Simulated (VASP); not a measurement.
# MgAl2C2 (P-3m1) in VASP: relaxation of cell and atoms with PBEsol

Aim: the relaxation of cell and atoms of MgAl2C2 with PBEsol.

Program: VASP 6.6.1. These are calculated values, not measurements. Logs are shortened: lines on timing, memory, paths and dates and some standing lists are left out, and cuts for length are marked.

## 1. The cell of the first run

It takes space group P-3m1 (No. 164, trigonal). Conventional cell: a = 3.376 Å, b = 3.376 Å, c = 5.774 Å, α = 90.00°, β = 90.00°, γ = 120.00°. Mg (site symmetry -3m) has 6 C at 2.49 Å and 6 Al at 2.81 Å and 6 Mg at 3.38 Å within 3.4 Å. Within 2.9 Å of Al (site symmetry 3m) lie 4 C at 2.00 to 2.20 Å and 3 Al at 2.61 Å and 3 Mg at 2.81 Å. Within 2.7 Å of C (site symmetry 3m) lie 4 Al at 2.00 to 2.20 Å and 3 Mg at 2.49 Å.

## 2. Relaxation of cell and atoms, PBEsol

INCAR

```
SYSTEM = MgAl2C2
  PREC = Accurate
  ENCUT = 600
  EDIFF = 1E-6
  ISMEAR = 0
  SIGMA = 0.01
  LREAL = .FALSE.
  LASPH = .TRUE.
  NELM = 100
  ALGO = Normal
  ISIF = 3
  LWAVE = .FALSE.
  LCHARG = .FALSE.
  GGA = PS
  IBRION = 2
  NSW = 80
  EDIFFG = -0.001
```

KPOINTS

```
Automatic mesh
0
G
  12 12 6
  0 0 0
```

POSCAR

```
MgAl2C2
1.0
    3.3756093840      0.0000000000      0.0000000000
   -1.6878046920      2.9233634797      0.0000000000
    0.0000000000      0.0000000000      5.7735174663
Mg Al C
1 2 2
Direct
    0.0000000000      0.0000000000      0.0000000000
    0.3333333333      0.6666666667      0.3499958721
    0.6666666667      0.3333333333      0.6500041279
    0.3333333333      0.6666666667      0.7306459918
    0.6666666667      0.3333333333      0.2693540082
```

Potentials or basis: VASP PAW PBE potentials, release 64 (Mg, Al, C).

The run is started by

```sh
cat potpaw_PBE.64/Mg/POTCAR potpaw_PBE.64/Al/POTCAR potpaw_PBE.64/C/POTCAR > POTCAR
mpirun -np 1 vasp_std > vasp.out
```

OUTCAR:

```text
SYSTEM = MgAl2C2
   PREC = Accurate
   ENCUT = 600
   EDIFF = 1E-6
   ISMEAR = 0
   LREAL = .FALSE.
   LASPH = .TRUE.
   NELM = 100
   ISIF = 3
   GGA = PS
   IBRION = 2
   NSW = 80
   EDIFFG = -0.001

 ion  position               nearest neighbor table
   1  0.000  0.000  0.000-   4 2.49   5 2.49   4 2.49   5 2.49   5 2.49   4 2.49   2 2.81   3 2.81
                             2 2.81   3 2.81   2 2.81   3 2.81
   2  0.333  0.667  0.350-   5 2.00   5 2.00   5 2.00   4 2.20   3 2.61   3 2.61   3 2.61   1 2.81
                             1 2.81   1 2.81
   3  0.667  0.333  0.650-   4 2.00   4 2.00   4 2.00   5 2.20   2 2.61   2 2.61   2 2.61   1 2.81
                             1 2.81   1 2.81
   4  0.333  0.667  0.731-   3 2.00   3 2.00   3 2.00   2 2.20   1 2.49   1 2.49   1 2.49
   5  0.667  0.333  0.269-   2 2.00   2 2.00   2 2.00   3 2.20   1 2.49   1 2.49   1 2.49

  LATTYP: Found a hexagonal cell.
 ALAT       =     3.3756093840
 C/A-ratio  =     1.7103630218

  Lattice vectors:

 A1 = (   3.3756093840,   0.0000000000,   0.0000000000)
 A2 = (  -1.6878046920,   2.9233634797,   0.0000000000)
 A3 = (   0.0000000000,   0.0000000000,   5.7735174663)

Analysis of symmetry for initial positions (statically):
=====================================================================
 Subroutine PRICEL returns:
 Original cell was already a primitive cell.

 Routine SETGRP: Setting up the symmetry group for a
 hexagonal supercell.

 Subroutine GETGRP returns: Found 12 space group operations
 (whereof 12 operations were pure point group operations)
 out of a pool of 24 trial point group operations.

The static configuration has the point symmetry D_3d.

Analysis of symmetry for dynamics (positions and initial velocities):
=====================================================================
 Subroutine PRICEL returns:
 Original cell was already a primitive cell.

 Routine SETGRP: Setting up the symmetry group for a
 hexagonal supercell.

 Subroutine GETGRP returns: Found 12 space group operations
 (whereof 12 operations were pure point group operations)
 out of a pool of 24 trial point group operations.

The dynamic configuration has the point symmetry D_3d.

 Subroutine INISYM returns: Found 12 space group operations
 (whereof 12 operations are pure point group operations),
 and found     1 'primitive' translations

----------------------------------------------------------------------------------------

                                     Primitive cell

  volume of cell :      56.9738
[... 118 lines left out ...]
  Thomas-Fermi vector in A             =   2.207829
   LORBIT       =      0    0 simple, 1 ext, 2 COOP (PROOUT), +10 PAW based schemes
   GGA     = PS    functional components
   LHFCALC =     F    Hartree Fock is set to
   AEXX    =    0.0000 exact exchange contribution
   IVDW    =     0    specifies the selected vdW correction
   LEPSILON=     F    determine dielectric tensor
   LRPA    =     F    only Hartree local field effects (RPA)
 conjugate gradient relaxation of ions
 non-spin polarized calculation
 Gauss-broadening in eV      SIGMA  =   0.01
  energy-cutoff  :      600.00
  volume of cell :       56.97
 maximum number of plane-waves:      1919
 NGX is ok and might be reduce to    28
   NGX = 13   NGY = 13   NGZ = 23

--------------------------------------- Ionic step        1  -------------------------------------------

 number of electron      16.0000000 magnetization

 Free energy of the ion-electron system (eV)
  ---------------------------------------------------
  ext. energy  EPLUGINS =         0.00000000
  ---------------------------------------------------
  free energy    TOTEN  =       -29.61338195 eV

  energy without entropy =      -29.61338195  energy(sigma->0) =      -29.61338195

------------------------ aborting loop because EDIFF is reached ----------------------------------------

  FORCE on cell =-STRESS in cart. coord.  units (eV):
  Direction    XX          YY          ZZ          XY          YZ          ZX
  --------------------------------------------------------------------------------------
  -------------------------------------------------------------------------------------
  Total       -0.0247304     -0.0247304     -0.0577622     -0.0000000      0.0000000      0.0000000
  in kB       -0.6954495     -0.6954495     -1.6243460     -0.0000000      0.0000000      0.0000000
  external PRESSURE =      -1.0050816 kB  Pullay stress =       0.0000000 kB
[... 260 lines left out ...]
--------------------------------------- Ionic step        8  -------------------------------------------

 number of electron      16.0000000 magnetization

 Free energy of the ion-electron system (eV)
  ---------------------------------------------------
  ext. energy  EPLUGINS =         0.00000000
  ---------------------------------------------------
  free energy    TOTEN  =       -29.61342367 eV

  energy without entropy =      -29.61342367  energy(sigma->0) =      -29.61342367

 E-fermi :   6.7938     XC(G=0): -10.8856

 val. band max:        6.7383813937   @ k =   0.0833   0.0833   0.0000
 cond. band min:       8.4317734643   @ k =   0.5000  -0.0000   0.3333
 fundamental gap:      1.6933920706
 Fermi energy:         6.7938252963

 k-point     1 :       0.0000    0.0000    0.0000
  band No.  band energies     occupation
      1      -6.5827      2.00000
      2      -3.9972      2.00000
      3       0.2034      2.00000
      4       5.6256      2.00000
      5       5.6256      2.00000
      6       6.5095      2.00000
      7       6.5200      2.00000
      8       6.5200      2.00000
      9      10.0895      0.00000
     10      11.2385      0.00000
     11      13.3384      0.00000
     12      13.3384      0.00000
[... 331 lines left out ...]
 k-point    24 :       0.0000    0.1667    0.1667
  band No.  band energies     occupation
      1      -6.1298      2.00000
      2      -3.9201      2.00000
      3       0.9863      2.00000
      4       3.8221      2.00000
      5       4.8818      2.00000
      6       5.1648      2.00000
      7       6.2628      2.00000
      8       6.4086      2.00000
      9      10.8801      0.00000
     10      11.2816      0.00000
     11      12.5731      0.00000
     12      13.6121      0.00000

 [... further k-points ...]

------------------------ aborting loop because EDIFF is reached ----------------------------------------

  FORCE on cell =-STRESS in cart. coord.  units (eV):
  Direction    XX          YY          ZZ          XY          YZ          ZX
  --------------------------------------------------------------------------------------
  -------------------------------------------------------------------------------------
  Total       -0.0014568     -0.0014568     -0.0021276      0.0000000      0.0000000      0.0000000
  in kB       -0.0410077     -0.0410077     -0.0598869      0.0000000      0.0000000      0.0000000
  external PRESSURE =      -0.0473008 kB  Pullay stress =       0.0000000 kB
[... 20 lines left out ...]
  FREE ENERGIE OF THE ION-ELECTRON SYSTEM (eV)
  ---------------------------------------------------
  free  energy   TOTEN  =       -29.6134236748 eV

  energy  without entropy=      -29.6134236748  energy(sigma->0) =      -29.61342367

 reached required accuracy - stopping structural energy minimisation
```

Wall time 2.6 min (1 thread of Intel Xeon Platinum 8259CL at 2.50GHz (Skylake/Cascade Lake), shared host); peak memory 0.26 GiB.

What came out:

```yaml
Free_energy: -29.6134 eV
Relaxed_volume: 11.38 Å³/atom
Relaxed_cell: a = 3.375 Å, b = 3.375 Å, c = 5.769 Å, α = 90.00°, β = 90.00°, γ = 120.00°
Space_group_after_relaxing_to_0.1_Å: P-3m1 (No. 164)
Energy_gained_by_relaxing: 0.0 meV/atom
Ionic_steps: 8
Pressure_after_relaxing: 0.0 GPa
Band_gap_on_the_k_mesh: 1.69 eV (least direct gap 2.90 eV)
```

Final structure:
```
CELL_PARAMETERS angstrom
3.37525 0.00000 0.00000
-1.68762 2.92305 0.00000
0.00000 0.00000 5.76923
ATOMIC_POSITIONS crystal
Mg 0.00000 0.00000 0.00000
Al 0.33333 0.66667 0.34990
Al 0.66667 0.33333 0.65010
C 0.33333 0.66667 0.73090
C 0.66667 0.33333 0.26910
```

Caveat: the PAW data sets were made with another functional, which shifts forces and pressure a little.
